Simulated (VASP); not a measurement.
# CdPbS2 (P1) in VASP: notebook

Runs on CdPbS2. Level: PBEsol. Tasks: single point.

All numbers are computed with VASP 6.6.1; they aren't measurements. Logs are shortened: lines on timing, memory, paths and dates and some standing lists are left out, and cuts for length are marked.

## 1. The cell of the first run

The typed cell holds 4 atoms: a = 4.092 Å, b = 4.092 Å, c = 5.794 Å, α = 90.00°, β = 90.00°, γ = 90.00°.

## 2. Single point, PBEsol

File INCAR:

```
ALGO = Normal
EDIFF = 1E-6
ENCUT = 500
GGA = PS
GGA_COMPAT = F
ISIF = 2
ISMEAR = -1
LASPH = T
LCHARG = T
LELF = T
LREAL = F
LVHAR = T
LWAVE = F
NBANDS = 27
NELM = 120
PREC = Accurate
SIGMA = 0.05
```

File KPOINTS:

```
k-points
0
Gamma
  3 3 3
```

File POSCAR:

```
CdPbS2
1.0
    4.0915800000      0.0000000000      0.0000000000
    0.0000000000      4.0915800000      0.0000000000
    0.0000000000      0.0000000000      5.7944300000
Cd Pb S
1 1 2
Direct
    0.9964500000      0.0029400000      0.9969800000
    0.5011800000      0.5038300000      0.5018400000
    0.0060200000      0.9969600000      0.5036300000
    0.4986300000      0.5044400000      0.9946100000
```

Potentials or basis: VASP PAW PBE potentials, release 64 (Cd, Pb_d, S).

Started as:

```console
$ cat potpaw_PBE.64/Cd/POTCAR potpaw_PBE.64/Pb_d/POTCAR potpaw_PBE.64/S/POTCAR > POTCAR
$ mpirun -np 1 vasp_std > vasp.out
```

OUTCAR:

```text
EDIFF = 1E-6
   ENCUT = 500
   GGA = PS
   ISIF = 2
   ISMEAR = -1
   LASPH = T
   LREAL = F
   NELM = 120
   PREC = Accurate

 ion  position               nearest neighbor table
   1  0.996  0.003  0.997-   3 2.86   4 2.88   4 2.89   4 2.90   4 2.90   3 2.94
   2  0.501  0.504  0.502-   4 2.86   3 2.86   3 2.89   3 2.90   3 2.93   4 2.94
   3  0.006  0.997  0.504-   1 2.86   2 2.86   2 2.89   2 2.90   2 2.93   1 2.94
   4  0.499  0.504  0.995-   2 2.86   1 2.88   1 2.89   1 2.90   1 2.90   2 2.94

  LATTYP: Found a simple tetragonal cell.
 ALAT       =     4.0915800000
 C/A-ratio  =     1.4161839681

  Lattice vectors:

 A1 = (   4.0915800000,   0.0000000000,   0.0000000000)
 A2 = (   0.0000000000,   4.0915800000,   0.0000000000)
 A3 = (   0.0000000000,   0.0000000000,   5.7944300000)

Analysis of symmetry for initial positions (statically):
=====================================================================
 Subroutine PRICEL returns:
 Original cell was already a primitive cell.

 Routine SETGRP: Setting up the symmetry group for a
 simple tetragonal supercell.

 Subroutine GETGRP returns: Found  1 space group operations
 (whereof  1 operations were pure point group operations)
 out of a pool of 16 trial point group operations.

The static configuration has the point symmetry C_1 .

Analysis of symmetry for dynamics (positions and initial velocities):
=====================================================================
 Subroutine PRICEL returns:
 Original cell was already a primitive cell.

 Routine SETGRP: Setting up the symmetry group for a
 simple tetragonal supercell.

 Subroutine GETGRP returns: Found  1 space group operations
 (whereof  1 operations were pure point group operations)
 out of a pool of 16 trial point group operations.

The dynamic configuration has the point symmetry C_1 .

 Subroutine INISYM returns: Found  1 space group operations
 (whereof  1 operations are pure point group operations),
 and found     1 'primitive' translations

----------------------------------------------------------------------------------------

                                     Primitive cell

  volume of cell :      97.0047

  direct lattice vectors                    reciprocal lattice vectors
     4.091580000  0.000000000  0.000000000     0.244404362  0.000000000  0.000000000
     0.000000000  4.091580000  0.000000000     0.000000000  0.244404362  0.000000000
     0.000000000  0.000000000  5.794430000     0.000000000  0.000000000  0.172579529

  length of vectors
     4.091580000  4.091580000  5.794430000     0.244404362  0.244404362  0.172579529

  position of ions in fractional coordinates (direct lattice)
     0.996450000  0.002940000  0.996980000
     0.501180000  0.503830000  0.501840000
     0.006020000  0.996960000  0.503630000
     0.498630000  0.504440000  0.994610000

  ion indices of the primitive-cell ions
   primitive index   ion index
                 1           1
                 2           2
                 3           3
                 4           4

----------------------------------------------------------------------------------------

 KPOINTS: k-points

Automatic generation of k-mesh.
 Grid dimensions read from file:
 generate k-points for:    3    3    3

 Generating k-lattice:

  Cartesian coordinates                     Fractional coordinates (reciprocal lattice)
     0.081468121  0.000000000  0.000000000     0.333333333  0.000000000  0.000000000
     0.000000000  0.081468121  0.000000000     0.000000000  0.333333333  0.000000000
     0.000000000  0.000000000  0.057526510     0.000000000  0.000000000  0.333333333

  Length of vectors
     0.081468121  0.081468121  0.057526510

  Shift w.r.t. Gamma in fractional coordinates (k-lattice)
     0.000000000  0.000000000  0.000000000

 Subroutine IBZKPT returns following result:
 ===========================================

 Found     14 irreducible k-points:

 Following reciprocal coordinates:
            Coordinates               Weight
  0.000000  0.000000  0.000000      1.000000
  0.333333  0.000000  0.000000      2.000000
  0.000000  0.333333  0.000000      2.000000
  0.333333  0.333333  0.000000      2.000000
 -0.333333  0.333333  0.000000      2.000000
  0.000000  0.000000  0.333333      2.000000
  0.333333  0.000000  0.333333      2.000000
  0.000000  0.333333  0.333333      2.000000
 -0.333333  0.000000  0.333333      2.000000
  0.000000 -0.333333  0.333333      2.000000
  0.333333  0.333333  0.333333      2.000000
 -0.333333  0.333333  0.333333      2.000000
 -0.333333 -0.333333  0.333333      2.000000
  0.333333 -0.333333  0.333333      2.000000
   k-points           NKPTS =     14   k-points in BZ     NKDIM =     14   number of bands    NBANDS=     27
   number of dos      NEDOS =    301   number of ions     NIONS =      4
   total plane-waves  NPLWV =  37800
   dimension x,y,z NGX =    30 NGY =   30 NGZ =   42
   dimension x,y,z NGXF=    60 NGYF=   60 NGZF=   84
   ions per type =               1   1   2
   NGX,Y,Z   is equivalent  to a cutoff of  12.19, 12.19, 12.05 a.u.
   NGXF,Y,Z  is equivalent  to a cutoff of  24.38, 24.38, 24.10 a.u.
 SYSTEM =  unknown system
   PREC   = accura    normal or accurate (medium, high low for compatibility)
   ISTART =      0    job   : 0-new  1-cont  2-samecut
   ICHARG =      2    charge: 1-file 2-atom 10-const
   ISPIN  =      1    spin polarized calculation?
   LNONCOLLINEAR =      F non collinear calculations
   LSORBIT =      F    spin-orbit coupling
   LASPH  =      T    aspherical Exc in radial PAW
   ENCUT  =  500.0 eV  36.75 Ry    6.06 a.u.   7.46  7.46 10.56*2*pi/ulx,y,z
   NELM   =    120;   NELMIN=  2; NELMDL= -5     # of ELM steps
   EDIFF  = 0.1E-05   stopping-criterion for ELM
   LREAL  =      F    real-space projection
   EDIFFG = 0.1E-04   stopping-criterion for IOM
   NSW    =      0    number of steps for IOM
   IBRION =     -1    ionic relax: 0-MD 1-quasi-New 2-CG
   NFREE  =      0    steps in history (QN), initial steepest desc. (CG)
   ISIF   =      2    stress and relaxation
   ISYM   =      2    0-nonsym 1-usesym 2-fastsym
   POTIM  = 0.5000    time-step for ionic-motion
   TEBEG  =    0.0;   TEEND  =   0.0 temperature during run
   PSTRESS=    0.0 pullay stress
   NELECT =      38.0000    total number of electrons
   NUPDOWN=      -1.0000    fix difference up-down
   EMIN   =  10.00;   EMAX   =-10.00  energy-range for DOS
   EFERMI =   0.00;   METHOD = LEGACY
   ISMEAR =    -1;   SIGMA  =   0.05  broadening in eV -4-tet -1-fermi 0-gaus
   EFERMI_NEDOS =   21; number of points for ismear=-14 and -15
   IALGO  =     38    algorithm
   IMIX   =      4    mixing-type and parameters
     AMIX     =   0.40;   BMIX     =  1.00
     AMIX_MAG =   1.60;   BMIX_MAG =  1.00
  volume/ion in A,a.u.               =      24.25       163.66
  Fermi-wavevector in a.u.,A,eV,Ry     =   1.197857  2.263622 19.522485  1.434862
  Thomas-Fermi vector in A             =   2.333761
   LORBIT       =      0    0 simple, 1 ext, 2 COOP (PROOUT), +10 PAW based schemes
   GGA     = PS    functional components
   LHFCALC =     F    Hartree Fock is set to
   AEXX    =    0.0000 exact exchange contribution
   IVDW    =     0    specifies the selected vdW correction
   LEPSILON=     F    determine dielectric tensor
   LRPA    =     F    only Hartree local field effects (RPA)
 non-spin polarized calculation
  energy-cutoff  :      500.00
  volume of cell :       97.00
 maximum number of plane-waves:      2485
 NGX is ok and might be reduce to    30
   NGX = 15   NGY = 15   NGZ = 21

 number of electron      37.9999994 magnetization

 Free energy of the ion-electron system (eV)
  ---------------------------------------------------
  ext. energy  EPLUGINS =         0.00000000
  ---------------------------------------------------
  free energy    TOTEN  =       -15.85914182 eV

  energy without entropy =      -15.84796306  energy(sigma->0) =      -15.85355244

 E-fermi :   3.7080     XC(G=0): -10.0159

 val. band max:        3.6120035059   @ k =   0.0000  -0.3333   0.3333
 cond. band min:       4.9589930773   @ k =   0.3333   0.3333   0.0000
 fundamental gap:      1.3469895714
 Fermi energy:         3.7080139108

 k-point     1 :       0.0000    0.0000    0.0000
  band No.  band energies     occupation
      1     -12.2721      2.00000
      2     -12.1906      2.00000
      3     -12.1465      2.00000
      4     -12.1210      2.00000
      5     -12.1209      2.00000
      6      -9.1643      2.00000
[... 19 lines left out ...]
     26      11.7339      0.00000
     27      11.8259      0.00000

 k-point     2 :       0.3333    0.0000    0.0000
  band No.  band energies     occupation
      1     -12.2325      2.00000
      2     -12.1783      2.00000
      3     -12.1482      2.00000
      4     -12.1378      2.00000
      5     -12.1191      2.00000
      6      -8.6038      2.00000
[... 19 lines left out ...]
     26      10.3322      0.00000
     27      12.4300      0.00000

 k-point     3 :       0.0000    0.3333    0.0000
  band No.  band energies     occupation
      1     -12.2325      2.00000
      2     -12.1782      2.00000
      3     -12.1482      2.00000
      4     -12.1378      2.00000
      5     -12.1191      2.00000
      6      -8.6043      2.00000
[... 19 lines left out ...]
     26      10.3324      0.00000
     27      12.4315      0.00000

 k-point     4 :       0.3333    0.3333    0.0000
  band No.  band energies     occupation
      1     -12.2723      2.00000
      2     -12.1984      2.00000
      3     -12.1354      2.00000
      4     -12.1344      2.00000
      5     -12.1164      2.00000
      6      -8.1418      2.00000
[... 19 lines left out ...]
     26      10.8612      0.00000
     27      11.6693      0.00000

 k-point     5 :      -0.3333    0.3333    0.0000
  band No.  band energies     occupation
      1     -12.2722      2.00000
      2     -12.1984      2.00000
      3     -12.1352      2.00000
      4     -12.1346      2.00000
      5     -12.1164      2.00000
      6      -8.1417      2.00000
[... 19 lines left out ...]
     26      10.8635      0.00000
     27      11.6703      0.00000

 k-point     6 :       0.0000    0.0000    0.3333
  band No.  band energies     occupation
      1     -12.2500      2.00000
      2     -12.1905      2.00000
      3     -12.1465      2.00000
      4     -12.1217      2.00000
      5     -12.1215      2.00000
      6      -8.8981      2.00000
[... 19 lines left out ...]
     26      10.4694      0.00000
     27      11.8170      0.00000

 k-point     7 :       0.3333    0.0000    0.3333
  band No.  band energies     occupation
      1     -12.2116      2.00000
      2     -12.1783      2.00000
      3     -12.1446      2.00000
      4     -12.1390      2.00000
      5     -12.1198      2.00000
      6      -8.4080      2.00000
[... 19 lines left out ...]
     26       9.8660      0.00000
     27      12.2158      0.00000

 k-point     8 :       0.0000    0.3333    0.3333
  band No.  band energies     occupation
      1     -12.2117      2.00000
      2     -12.1782      2.00000
      3     -12.1446      2.00000
      4     -12.1390      2.00000
      5     -12.1198      2.00000
      6      -8.4086      2.00000
[... 19 lines left out ...]
     26       9.8696      0.00000
     27      12.2169      0.00000

 k-point     9 :      -0.3333    0.0000    0.3333
  band No.  band energies     occupation
      1     -12.2116      2.00000
      2     -12.1783      2.00000
      3     -12.1445      2.00000
      4     -12.1390      2.00000
      5     -12.1198      2.00000
      6      -8.4080      2.00000
[... 19 lines left out ...]
     26       9.8662      0.00000
     27      12.2154      0.00000

 k-point    10 :       0.0000   -0.3333    0.3333
  band No.  band energies     occupation
      1     -12.2117      2.00000
      2     -12.1782      2.00000
      3     -12.1446      2.00000
      4     -12.1390      2.00000
      5     -12.1198      2.00000
      6      -8.4085      2.00000
[... 19 lines left out ...]
     26       9.8706      0.00000
     27      12.2171      0.00000

 k-point    11 :       0.3333    0.3333    0.3333
  band No.  band energies     occupation
      1     -12.2711      2.00000
      2     -12.1732      2.00000
      3     -12.1364      2.00000
      4     -12.1351      2.00000
      5     -12.1163      2.00000
      6      -7.9996      2.00000
[... 19 lines left out ...]
     26      10.1215      0.00000
     27      12.5453      0.00000

 k-point    12 :      -0.3333    0.3333    0.3333
  band No.  band energies     occupation
      1     -12.2711      2.00000
      2     -12.1732      2.00000
      3     -12.1362      2.00000
      4     -12.1353      2.00000
      5     -12.1164      2.00000
      6      -7.9996      2.00000
[... 19 lines left out ...]
     26      10.1067      0.00000
     27      12.5471      0.00000

 k-point    13 :      -0.3333   -0.3333    0.3333
  band No.  band energies     occupation
      1     -12.2711      2.00000
      2     -12.1732      2.00000
      3     -12.1364      2.00000
      4     -12.1351      2.00000
      5     -12.1163      2.00000
      6      -7.9996      2.00000
[... 19 lines left out ...]
     26      10.1215      0.00000
     27      12.5448      0.00000

 k-point    14 :       0.3333   -0.3333    0.3333
  band No.  band energies     occupation
      1     -12.2711      2.00000
      2     -12.1732      2.00000
      3     -12.1362      2.00000
      4     -12.1353      2.00000
      5     -12.1164      2.00000
      6      -7.9995      2.00000
[... 19 lines left out ...]
     26      10.1068      0.00000
     27      12.5454      0.00000

------------------------ aborting loop because EDIFF is reached ----------------------------------------

  FORCE on cell =-STRESS in cart. coord.  units (eV):
  Direction    XX          YY          ZZ          XY          YZ          ZX
  --------------------------------------------------------------------------------------
  -------------------------------------------------------------------------------------
  Total       -2.0755708     -2.0751572     -3.0069252     -0.0102795     -0.0026485      0.0019854
  in kB      -34.2811446    -34.2743139    -49.6638507     -0.1697818     -0.0437439      0.0327914
  external PRESSURE =     -39.4064364 kB  Pullay stress =       0.0000000 kB

 VOLUME and BASIS-vectors are now :
 -----------------------------------------------------------------------------
  energy-cutoff  :      500.00
  volume of cell :       97.00
      direct lattice vectors                 reciprocal lattice vectors
     4.091580000  0.000000000  0.000000000     0.244404362  0.000000000  0.000000000
     0.000000000  4.091580000  0.000000000     0.000000000  0.244404362  0.000000000
     0.000000000  0.000000000  5.794430000     0.000000000  0.000000000  0.172579529

 POSITION                                       TOTAL-FORCE (eV/Angst)
 -----------------------------------------------------------------------------------
      4.07705      0.01203      5.77693        -0.001739     -0.000619     -0.002275
      2.05062      2.06146      2.90788         0.019135     -0.040109     -0.062048
      0.02463      4.07914      2.91825        -0.046779      0.059525     -0.048714
      2.04018      2.06396      5.76320         0.029384     -0.018797      0.113036
 -----------------------------------------------------------------------------------
    total drift:                               -0.000290      0.000823      0.000665

  FREE ENERGIE OF THE ION-ELECTRON SYSTEM (eV)
  ---------------------------------------------------
  free  energy   TOTEN  =       -15.8591418197 eV

  energy  without entropy=      -15.8479630597  energy(sigma->0) =      -15.85355244
```

Run time: 20 s. Hardware: 1 thread of Intel Xeon 8481C, shared host; peak memory 0.2 GiB.

What came out:

```yaml
Free_energy: -15.8591 eV
Pressure: -3.9 GPa
Largest_force: 0.118 eV/Å
Band_gap_on_the_k_mesh: zero (bands 19 and 20 overlap by 0.29 eV)
```

Forces in eV/Å, atoms in the order of the input:
```
Cd  -0.002 -0.001 -0.002
Pb   0.019 -0.040 -0.062
S   -0.047  0.060 -0.049
S    0.029 -0.019  0.113
```

Stress tensor (GPa, compression positive):
```
-3.43 -0.02  0.00
-0.02 -3.43  0.00
 0.00  0.00 -4.97
```

Levels at points of the mesh, in eV from the Fermi level:
| k point | band 17 | band 18 | band 19 | band 20 | band 21 | band 22 |
| --- | --- | --- | --- | --- | --- | --- |
| (0.00, 0.00, 0.00) | -1.23 | -1.15 | -1.15 | -0.39 | 4.94 | 6.72 |

Caveat: the k points lie up to 0.51 Å⁻¹ apart; semilocal functionals underestimate gaps, and a narrow one can read as zero; the PAW data sets were made with another functional, which shifts forces and pressure a little; spin-orbit coupling is left out, which moves the levels of the heavy elements.

## 3. Single point, PBEsol

This run uses another cell than the first one, of 24.37 Å³/atom.

File INCAR:

```
ALGO     = Normal         # electronic algorithm
EDIFF    = 1E-6           # SCF threshold, eV
ENCUT    = 500            # plane-wave cutoff, eV
GGA      = PS             # functional
GGA_COMPAT= False        
ISIF     = 2              # what is computed and relaxed
ISMEAR   = -1             # smearing method
LASPH    = True           # aspherical terms in the spheres
LCHARG   = False          # write CHGCAR
LREAL    = False          # projectors in reciprocal space
LWAVE    = False          # write WAVECAR
NBANDS   = 27             # bands
NELM     = 120            # most SCF steps
PREC     = Accurate       # precision mode
SIGMA    = 0.05           # smearing width, eV
```

KPOINTS is that of step 2.

File POSCAR:

```
CdPbS2
1.0
    4.0983879660      0.0000000000      0.0000000000
    0.0000000000      4.0983879660      0.0000000000
    0.0000000000      0.0000000000      5.8040713323
Cd Pb S
1 1 2
Direct
    0.9964500000      0.0029400000      0.9969800000
    0.5011800000      0.5038300000      0.5018400000
    0.0060200000      0.9969600000      0.5036300000
    0.4986300000      0.5044400000      0.9946100000
```

Potentials or basis: VASP PAW PBE potentials, release 64 (Cd, Pb_d, S).

Started as:

```console
$ cat potpaw_PBE.64/Cd/POTCAR potpaw_PBE.64/Pb_d/POTCAR potpaw_PBE.64/S/POTCAR > POTCAR
$ mpirun -np 1 vasp_std > vasp.out
```

Run time: 25 s. Hardware: 1 thread of Intel Xeon 8481C, shared host; peak memory 0.2 GiB.

Results (log left out):

```yaml
Free_energy: -15.8469 eV
Pressure: -4.2 GPa
Largest_force: 0.115 eV/Å
Band_gap_on_the_k_mesh: zero (bands 19 and 20 overlap by 0.29 eV)
```

Forces in eV/Å, atoms in the order of the input:
```
Cd  -0.002 -0.001 -0.005
Pb   0.018 -0.038 -0.058
S   -0.046  0.058 -0.046
S    0.030 -0.018  0.109
```

Stress tensor (GPa, compression positive):
```
-3.68 -0.02  0.00
-0.02 -3.68  0.00
 0.00  0.00 -5.19
```

Levels at points of the mesh, in eV from the Fermi level:
| k point | band 15 | band 16 | band 17 | band 18 | band 19 | band 20 | band 21 | band 22 | band 23 | band 24 |
| --- | --- | --- | --- | --- | --- | --- | --- | --- | --- | --- |
| (0.00, 0.00, 0.00) | -2.58 | -2.57 | -1.21 | -1.13 | -1.13 | -0.39 | 4.96 | 6.69 | 6.70 | 6.72 |

Caveat: the k points lie up to 0.51 Å⁻¹ apart; semilocal functionals underestimate gaps, and a narrow one can read as zero; the PAW data sets were made with another functional, which shifts forces and pressure a little; spin-orbit coupling is left out, which moves the levels of the heavy elements.

(Part 1 of 2 ends here.)

The gap in the log of VASP goes by the Fermi energy; the results here count the filled bands.